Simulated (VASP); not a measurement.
# Band-edge properties of MgO, part 7 of 7

Wanted: where the band edges of MgO lie, how heavy the carriers are and how strain moves the gap. The start is a computed cell from the Materials Project.

VASP 6.6.1, plane waves and PAW; the level of theory is named at each step.

So far, least gap on mesh and path (eV): step 3 (bands on a dense mesh) 2.92; step 6 (bands on the mesh of the strain series) 2.92; step 8 (bands of the strained cell, strain hydrostatic -0.5 %) 3.03; step 10 (bands of the strained cell, strain hydrostatic 0.5 %) 2.81; step 20 (bands of the strained cell) 2.93.

**22. Bands of the strained cell**

Level of this step: PBEsol; plane waves and PAW (Mg, O) (VASP).

File INCAR:

```
SYSTEM = MgO
PREC = Accurate
ENCUT = 520
EDIFF = 1E-06
NELM = 100
ISMEAR = 0
SIGMA = 0.02
LREAL = .FALSE.
ALGO = Normal
GGA = PS
NBANDS = 16
LORBIT = 11
LWAVE = .FALSE.
LCHARG = .FALSE.
KPAR = 4
ISIF = 2
```

File POSCAR:

```
MgO
1.0
    2.9380209520      0.0000000000      0.0000000000
   -1.4690104760      2.5444007810      0.0000000000
    0.0000000000      0.0000000000      2.6930784000
Mg O
1 1
Direct
    0.0000000000      0.0000000000      0.0000000000
    0.3333333330      0.6666666670      0.5000000000
```

File KPOINTS:

```
Automatic mesh
0
Gamma
10 10 10
0 0 0
```

File KPOINTS_OPT:

```
Line mode
16
Line-mode
Reciprocal
  0.00000000   0.00000000   0.00000000 GAMMA
  0.50000000   0.00000000   0.00000000 M

  0.50000000   0.00000000   0.00000000 M
  0.33333333   0.33333333   0.00000000 K

  0.33333333   0.33333333   0.00000000 K
  0.00000000   0.00000000   0.00000000 GAMMA

  0.00000000   0.00000000   0.00000000 GAMMA
  0.00000000   0.00000000   0.50000000 A

  0.00000000   0.00000000   0.50000000 A
  0.50000000   0.00000000   0.50000000 L

  0.50000000   0.00000000   0.50000000 L
  0.33333333   0.33333333   0.50000000 H

  0.33333333   0.33333333   0.50000000 H
  0.00000000   0.00000000   0.50000000 A

  0.50000000   0.00000000   0.50000000 L
  0.50000000   0.00000000   0.00000000 M

  0.33333333   0.33333333   0.00000000 K
  0.33333333   0.33333333   0.50000000 H
```

Potentials, in the order of the species: Mg and O (PBE family, release 64).

Started as:

```console
mpirun -np 4 vasp_std
```

What it wrote:

```text
[... set-up lines as in an earlier step ...]
 entering main loop
       N       E                     dE             d eps       ncg     rms          rms(c)
DAV:   1     0.159731339725E+02    0.15973E+02   -0.41818E+03  3008   0.439E+02
DAV:   2    -0.127980334003E+02   -0.28771E+02   -0.28062E+02  3672   0.115E+02
DAV:   3    -0.133756668935E+02   -0.57763E+00   -0.57742E+00  3320   0.129E+01
DAV:   4    -0.133770090176E+02   -0.13421E-02   -0.13421E-02  3584   0.704E-01
[...]
DAV:  10    -0.118130562807E+02    0.20820E-03   -0.58158E-04  3232   0.148E-01    0.128E-02
DAV:  11    -0.118130567744E+02   -0.49369E-06   -0.17296E-05  3360   0.183E-02    0.331E-03
DAV:  12    -0.118130576389E+02   -0.86458E-06   -0.36925E-07  2360   0.367E-03
   1 F= -.11813058E+02 E0= -.11813058E+02  d E =-.434632E-27
 Start KPOINTS_OPT (optional k-point list driver)
k-point batch [1-84\144]
       N       E                     dE             ncg
DAV:   1     0.796616527541E+03   -0.18347E+05     2968
DAV:   2    -0.151147208308E+04   -0.23081E+04     3632
DAV:   3    -0.156384601052E+04   -0.52374E+02     3272
DAV:   4    -0.156396542626E+04   -0.11942E+00     3552
DAV:   5    -0.156396582519E+04   -0.39893E-03     3280
DAV:   6    -0.156396582686E+04   -0.16701E-05     3464
DAV:   7    -0.156396582688E+04   -0.18018E-07     2552
k-point batch [85-144\144]
       N       E                     dE             ncg
DAV:   1     0.848137932975E+04   -0.22603E+05     2112
DAV:   2     0.688168154178E+04   -0.15997E+04     2664
DAV:   3     0.685069733573E+04   -0.30984E+02     2400
DAV:   4     0.685062610353E+04   -0.71232E-01     2512
DAV:   5     0.685062587273E+04   -0.23079E-03     2360
DAV:   6     0.685062587186E+04   -0.87030E-06     2368
```

Wall time 4.6 s (4 MPI ranks of Intel Xeon 6975P-C (Granite Rapids), shared host); peak memory 0.65 GiB; 15 s of CPU time.

OUTCAR, selected parts (step 22):

```text
  Total       -0.5145382     -0.5145382     -0.8965689     -0.0000000     -0.0000000      0.0000000
  in kB      -40.9485741    -40.9485741    -71.3517896     -0.0000000     -0.0000000      0.0000000
  external PRESSURE =     -51.0829793 kB  Pullay stress =       0.0000000 kB

 POSITION                                       TOTAL-FORCE (eV/Angst)
 -----------------------------------------------------------------------------------
      0.00000      0.00000      0.00000         0.000000      0.000000      0.000000
     -0.00000      1.69627      1.34654        -0.000000      0.000000      0.000000
 -----------------------------------------------------------------------------------
    total drift:                                0.000002     -0.000001     -0.000000

  FREE ENERGIE OF THE ION-ELECTRON SYSTEM (eV)
  ---------------------------------------------------
  free  energy   TOTEN  =       -11.8130576389 eV

  energy  without entropy=      -11.8130576389  energy(sigma->0) =      -11.81305764

[... 2 parts as in an earlier step ...]

[... 1 further part left out ...]
[key lines of the parts left out:]
E-fermi :   3.2511
```

The run ends at a pressure of -5.11 GPa.

**23. Deformation of the gap**

This step: gap under strain, PBEsol; plane waves and PAW (VASP 6.6.1).

The slopes are differences of the gaps above.

Derived from the runs above.

Linear strain along the axis, or along all three; slopes differ where strain splits an edge or moves it to another point. Gap under strain:

```
     strain  gap at -0.5 % (eV)  gap unstrained (eV)  gap at +0.5 % (eV)  slope under compression (eV per unit strain)  slope under tension (eV per unit strain)
hydrostatic               3.032                 2.92               2.811                                        -22.34                                     -21.8
    along x                2.97                 2.92                2.87                                           -10                                    -10.04
    along y                2.97                 2.92                2.87                                           -10                                    -10.04
    along z               2.929                 2.92               2.909                                         -1.84                                      -2.2
```

**24. Orbitals for bands with HSE06**

This step: PBE; plane waves and PAW (Mg, O) (VASP 6.6.1).

The hybrid starts from PBE orbitals, which saves many expensive cycles.

File INCAR:

```
SYSTEM = MgO
PREC = Accurate
ENCUT = 520
EDIFF = 1E-05
NELM = 100
ISMEAR = 0
SIGMA = 0.02
LREAL = .FALSE.
ALGO = Normal
GGA = PE
NBANDS = 10
LORBIT = 11
LWAVE = .TRUE.
LCHARG = .FALSE.
KPAR = 4
```

Changes to POSCAR since step 22:

```diff
@@ -4,3 +4,3 @@
    -1.4690104760      2.5444007810      0.0000000000
-    0.0000000000      0.0000000000      2.6930784000
+    0.0000000000      0.0000000000      2.6796800000
 Mg O
```

File KPOINTS:

```
Automatic mesh
0
Gamma
6 6 6
0 0 0
```

Started as:

```console
mpirun -np 4 vasp_std
```

What it wrote:

```text
[banner, memory and clock lines left out]
running    4 mpi-ranks, on    1 nodes
 distrk:  each k-point on    1 cores,    4 groups
 distr:  one band on    1 cores,    1 groups

 POSCAR found type information on POSCAR MgO
 POSCAR found :  2 types and       2 ions
 LDA part: xc-table for (Slater+PW92), standard interpolation
 POSCAR, INCAR and KPOINTS ok, starting setup
 FFT: planning ... GRIDC
 FFT: planning ... GRID_SOFT
 FFT: planning ... GRID
 WAVECAR not read
 entering main loop
       N       E                     dE             d eps       ncg     rms          rms(c)
DAV:   1     0.150704508228E+02    0.15070E+02   -0.45323E+03   640   0.702E+02
DAV:   2    -0.123926266361E+02   -0.27463E+02   -0.26137E+02   622   0.139E+02
DAV:   3    -0.129836859859E+02   -0.59106E+00   -0.59065E+00   660   0.190E+01
DAV:   4    -0.129850420292E+02   -0.13560E-02   -0.13560E-02   630   0.107E+00
DAV:   5    -0.129850465863E+02   -0.45571E-05   -0.45571E-05   678   0.598E-02    0.737E+00
DAV:   6    -0.112800282846E+02    0.17050E+01   -0.10212E+01   568   0.185E+01    0.242E+00
DAV:   7    -0.112467711746E+02    0.33257E-01   -0.79120E-02   594   0.260E+00    0.138E+00
DAV:   8    -0.112294853874E+02    0.17286E-01   -0.36816E-02   570   0.225E+00    0.251E-01
DAV:   9    -0.112292414322E+02    0.24396E-03   -0.22748E-04   636   0.121E-01    0.189E-01
DAV:  10    -0.112291789295E+02    0.62503E-04   -0.79453E-04   584   0.230E-01    0.119E-02
DAV:  11    -0.112291793608E+02   -0.43124E-06   -0.96425E-06   404   0.238E-02
   1 F= -.11229179E+02 E0= -.11229179E+02  d E =-.679434E-24
 writing wavefunctions
```

It took 1.4 s on 4 MPI ranks; peak memory 0.51 GiB.

OUTCAR, selected parts (step 24):

```text
   k-points           NKPTS =     28   k-points in BZ     NKDIM =     28   number of bands    NBANDS=     10

   NELECT =       8.0000    total number of electrons

 E-fermi :   3.4425

 k-point     1 :       0.0000    0.0000    0.0000
  band No.  band energies     occupation
      1     -14.1276      2.00000
      2       2.7029      2.00000
      3       2.7029      2.00000
      4       2.9044      2.00000
      5       6.3027      0.00000
      6      15.1726      0.00000
      7      18.8682      0.00000
      8      18.8682      0.00000
      9      23.1310      0.00000
    ...

  Total       -0.0774285     -0.0774285     -0.0863755      0.0000000     -0.0000000      0.0000000
  in kB       -6.1928157     -6.1928157     -6.9084070      0.0000000     -0.0000000      0.0000000
  external PRESSURE =      -6.4313461 kB  Pullay stress =       0.0000000 kB

 POSITION                                       TOTAL-FORCE (eV/Angst)
 -----------------------------------------------------------------------------------
      0.00000      0.00000      0.00000         0.000000     -0.000000      0.000000
     -0.00000      1.69627      1.33984        -0.000000      0.000000      0.000000
 -----------------------------------------------------------------------------------
    total drift:                                0.000002     -0.000001     -0.000000

  FREE ENERGIE OF THE ION-ELECTRON SYSTEM (eV)
  ---------------------------------------------------
  free  energy   TOTEN  =       -11.2291793608 eV

  energy  without entropy=      -11.2291793608  energy(sigma->0) =      -11.22917936

[... 6 parts as in an earlier step ...]

[... 10 further parts left out ...]
```

A gap read on the k-mesh alone can miss the band edges.

This step gave:

```yaml
electronic_steps: 11
bands: 10
irreducible_k_points: 28
free_energy_toten: -11.23 eV
fermi_energy: 3.442 eV
pressure: -0.6431 GPa
gap_on_the_k_mesh: 2.996 eV
least_direct_gap_on_the_k_mesh: 3.398 eV
```

At this level the gap is 3.00 eV on the k-mesh of the self-consistent run, which can miss the band edges.

**25. Bands with HSE06**

This step: HSE06; plane waves and PAW (Mg, O) (VASP 6.6.1).

A quarter of screened exact exchange corrects much of the semilocal gap error; its cost forces a coarser mesh.

File INCAR:

```
SYSTEM = MgO
PREC = Accurate
ENCUT = 520
EDIFF = 1E-06
NELM = 100
ISMEAR = 0
SIGMA = 0.02
LREAL = .FALSE.
ALGO = Normal
LHFCALC = .TRUE.
AEXX = 0.25
GGA = PE
HFSCREEN = 0.2
LASPH = .TRUE.
NBANDS = 10
PRECFOCK = Fast
LORBIT = 11
LWAVE = .FALSE.
LCHARG = .FALSE.
KPAR = 4
ISIF = 2
```

POSCAR is that of step 24.

KPOINTS is that of step 24.

Changes to KPOINTS_OPT since step 22:

```diff
@@ -1,3 +1,3 @@
 Line mode
-16
+8
 Line-mode
```

The run starts from files that an earlier step left in the folder.

Started as:

```console
mpirun -np 4 vasp_std
```

What it wrote:

```text
[banner, memory and clock lines left out]
running    4 mpi-ranks, on    1 nodes
 distrk:  each k-point on    1 cores,    4 groups
 distr:  one band on    1 cores,    1 groups

 POSCAR found type information on POSCAR MgO
 POSCAR found :  2 types and       2 ions
 LDA part: xc-table for (Slater+PW92), standard interpolation
 found WAVECAR, reading the header
 POSCAR, INCAR and KPOINTS ok, starting setup
 FFT: planning ... GRIDC
 FFT: planning ... GRID_SOFT
 FFT: planning ... GRID
 reading WAVECAR
 the WAVECAR file was read successfully
 initial charge from wavefunction
 entering main loop
       N       E                     dE             d eps       ncg     rms          rms(c)
DAV:   1    -0.134832286282E+02   -0.13483E+02   -0.38492E-01   560   0.411E+00    0.311E-01
DAV:   2    -0.134843316280E+02   -0.11030E-02   -0.35830E-03   624   0.510E-01    0.219E-01
DAV:   3    -0.134836315681E+02    0.70006E-03   -0.86586E-04   602   0.168E-01    0.145E-01
DAV:   4    -0.134834173045E+02    0.21426E-03   -0.88281E-05   594   0.858E-02    0.880E-02
DAV:   5    -0.134833371209E+02    0.80184E-04   -0.34802E-05   592   0.678E-02    0.486E-02
DAV:   6    -0.134833115476E+02    0.25573E-04   -0.11104E-05   594   0.376E-02    0.275E-02
DAV:   7    -0.134833030215E+02    0.85261E-05   -0.38180E-06   594   0.197E-02    0.163E-02
DAV:   8    -0.134833002985E+02    0.27230E-05   -0.15174E-06   576   0.122E-02    0.976E-03
DAV:   9    -0.134832994607E+02    0.83782E-06   -0.49122E-07   292   0.751E-03
   1 F= -.13483299E+02 E0= -.13483299E+02  d E =-.275118E-39
 Start KPOINTS_OPT (optional k-point list driver)
k-point batch [1-28\72]
       N       E                     dE             ncg
DAV:   1     0.684829886315E+02   -0.52384E+04      616
DAV:   2    -0.813456888658E+03   -0.88194E+03      646
DAV:   3    -0.839722597368E+03   -0.26266E+02      690
DAV:   4    -0.839919637046E+03   -0.19704E+00      718
DAV:   5    -0.839920056378E+03   -0.41933E-03      746
DAV:   6    -0.839920057645E+03   -0.12666E-05      754
DAV:   7    -0.839920057651E+03   -0.56431E-08      674
[...]
k-point batch [57-72\72]
       N       E                     dE             ncg
DAV:   1     0.477784478195E+04   -0.62512E+04      368
DAV:   2     0.431685424213E+04   -0.46099E+03      364
DAV:   3     0.430463929443E+04   -0.12215E+02      368
DAV:   4     0.430454439853E+04   -0.94896E-01      388
DAV:   5     0.430454414975E+04   -0.24877E-03      394
DAV:   6     0.430454414896E+04   -0.79130E-06      378
```

Run time: 1.9 min. Hardware: 4 MPI ranks; peak memory 1 GiB; 6.9 min of CPU time.

Parts of OUTCAR (step 25):

```text
   k-points           NKPTS =     28   k-points in BZ     NKDIM =    216   number of bands    NBANDS=     10

   NELECT =       8.0000    total number of electrons

  exchange ACFDT corr.  =         0.00000000  see jH, gK, PRB 81, 115126

 E-fermi :   2.2981

 k-point     1 :       0.0000    0.0000    0.0000
  band No.  band energies     occupation
      1     -16.9007      2.00000
      2       1.4838      2.00000
      3       1.4838      2.00000
      4       1.6871      2.00000
      5       6.6894      0.00000
      6      15.8168      0.00000
      7      19.6196      0.00000
      8      19.6196      0.00000
      9      23.9344      0.00000
    ...

  Total       -0.6957122     -0.6957122     -0.8747189      0.0000000      0.0000000      0.0000000
  in kB      -55.6438123    -55.6438123    -69.9609601      0.0000000      0.0000000      0.0000000
  external PRESSURE =     -60.4161949 kB  Pullay stress =       0.0000000 kB

 POSITION                                       TOTAL-FORCE (eV/Angst)
 -----------------------------------------------------------------------------------
      0.00000      0.00000      0.00000         0.000000      0.000000      0.000000
     -0.00000      1.69627      1.33984         0.000000      0.000000      0.000000
 -----------------------------------------------------------------------------------
    total drift:                                0.000001     -0.000000      0.000000

  FREE ENERGIE OF THE ION-ELECTRON SYSTEM (eV)
  ---------------------------------------------------
  free  energy   TOTEN  =       -13.4832994607 eV

  energy  without entropy=      -13.4832994607  energy(sigma->0) =      -13.48329946

[... 7 parts as in an earlier step ...]

[... 9 further parts left out ...]
```

This step gave:

- electronic steps: 9
- free energy (TOTEN): -13.48 eV
- Fermi energy: 2.298 eV
- pressure: -6.042 GPa
- least gap on mesh and path: 4.572 eV
- least direct gap on mesh and path: 5.002 eV

Electronic bands along the path, in eV, zero at the valence-band top; v1 is the highest filled band, c1 the lowest empty one:

```
          point     v3     v2     v1     c1     c2
              Γ  -0.63  -0.63  -0.43   4.57  13.70
0.57 of the way  -3.76  -1.13  -0.20   7.41  12.63
              M  -5.20  -1.42  -0.05   8.29  12.64
0.43 of the way  -4.94  -2.17  -0.03   9.10  12.67
              K  -3.93  -3.89   0.00  10.30  13.40
0.57 of the way  -3.15  -1.24  -0.25   7.13  12.96
              Γ  -0.63  -0.63  -0.43   4.57  13.70
0.57 of the way  -4.03  -0.31  -0.31   7.44  13.35
              A  -5.69  -0.09  -0.09  10.09  10.97
0.43 of the way  -5.10  -1.65  -0.42   9.58  11.96
              L  -4.00  -3.61  -0.89   7.46  13.27
0.43 of the way  -3.93  -3.42  -1.40   7.66  14.07
              H  -3.79  -2.69  -2.64   8.00  12.34
0.43 of the way  -4.49  -2.59  -1.07   8.54  13.74
              A  -5.69  -0.09  -0.09  10.09  10.97
      jump to L  -4.00  -3.61  -0.89   7.46  13.27
0.43 of the way  -4.31  -2.66  -1.10   8.54  11.97
              M  -5.20  -1.42  -0.05   8.29  12.64
      jump to K  -3.93  -3.89   0.00  10.30  13.40
0.43 of the way  -3.49  -3.46  -1.67   9.60  13.40
              H  -3.79  -2.69  -2.64   8.00  12.34
```

Of the projections kept (Mg, O), the largest for each band there; the rest of the weight can lie on other orbitals:

```
point      v3      v2      v1       c1       c2
    Γ  O 0.96  O 0.96  O 0.96  Mg 0.53  Mg 0.99
    M  O 0.80  O 0.95  O 0.98  Mg 0.67   O 0.58
    K  O 0.81  O 0.89  O 0.98   O 0.71   O 0.52
    Γ  O 0.96  O 0.96  O 0.96  Mg 0.53  Mg 0.99
    A  O 0.77  O 0.99  O 0.99  Mg 0.56   O 0.67
    L  O 0.88  O 0.90  O 0.97  Mg 0.98  Mg 0.79
```

The electronic bands as a text plot (rows in eV, shown from -5.7 to 10.6 only):

```
   10.2 |         +++            +++             ++++      ++
    9.6 |            +          +   +           +            +
    8.9 |        +                   +         +      +++     ++
    8.2 |    ++++     ++              +    ++++          ++     +
    7.5 |   +                  +       ++++          +
    6.8 |  +            +     +
    6.2 |                +
    5.5 | +                  +
    4.8 |+                +++
    4.1 |
    3.5 |
    2.8 |
    2.1 |
    1.4 |
    0.7 |
    0.1 |   *************       ****               **     **
   -0.6 |***             *******  *******       **** *   *  *
   -1.3 |* ******       * *              *    ** **   *****
   -2.0 | *      *    ** *   *      *     ** *  *      *     *
   -2.6 |  *         *        *      *      * **      *       ***
   -3.3 |         * *   *             ****** *               ****
   -4.0 |   *      *  **       *       ********      **    **
   -4.7 |    *   ** **               **        **      **
   -5.4 |     ***               *****            ****    **
         Γ     M   K       Γ     A      L   H      A|L   M|K    H
```

At this level the gap is 4.57 eV.

On this path the gap is indirect, 4.57 eV, with the valence top at K and the conduction bottom at Γ. The least direct gap is 5.00 eV.

**26. What came out**

```
gap, PBEsol                                  : 2.92 eV
gap, HSE06 without spin-orbit coupling       : 4.57 eV
electron masses, over edge bands and x, y, z : 0.28 to 0.30 electron masses
hole masses, over edge bands and x, y, z     : 0.46 to 12 electron masses
mean electronic dielectric constant          : 3.44
```

In this P-6m2 structure, which need not be the stable phase, the PBEsol gap is 2.92 eV and indirect; the smallest direct gap is 3.33 eV. HSE06, on a coarser mesh, gives 4.57 eV, 1.65 eV more. The two step lengths give masses within 0 % of each other, so the edges are near parabolic along x, y and z; other directions were not tested. Stretching all axes by 0.5 % moves the gap by -109 meV. Where a small direct gap sets a mass, a semilocal functional that makes the gap too small makes the mass too light; phonons, excitons and temperature are left out.

[Lines on the potential files, build, host, timing and source positions are cut from VASP's logs without a mark.]

[Logs are printed without paths, hosts, clocks, repeated set-up lines and the standing remarks that a program may print on its own settings, such as how far it seeks lower states.]

[Hosts, paths, dates, database ids (printed as entryN), source tags and the programs' standing remarks are cut or masked in the printed files.]

[In band tables of VASP the shares of atoms and orbitals are scaled to a sum of 1 inside the atoms' spheres.]
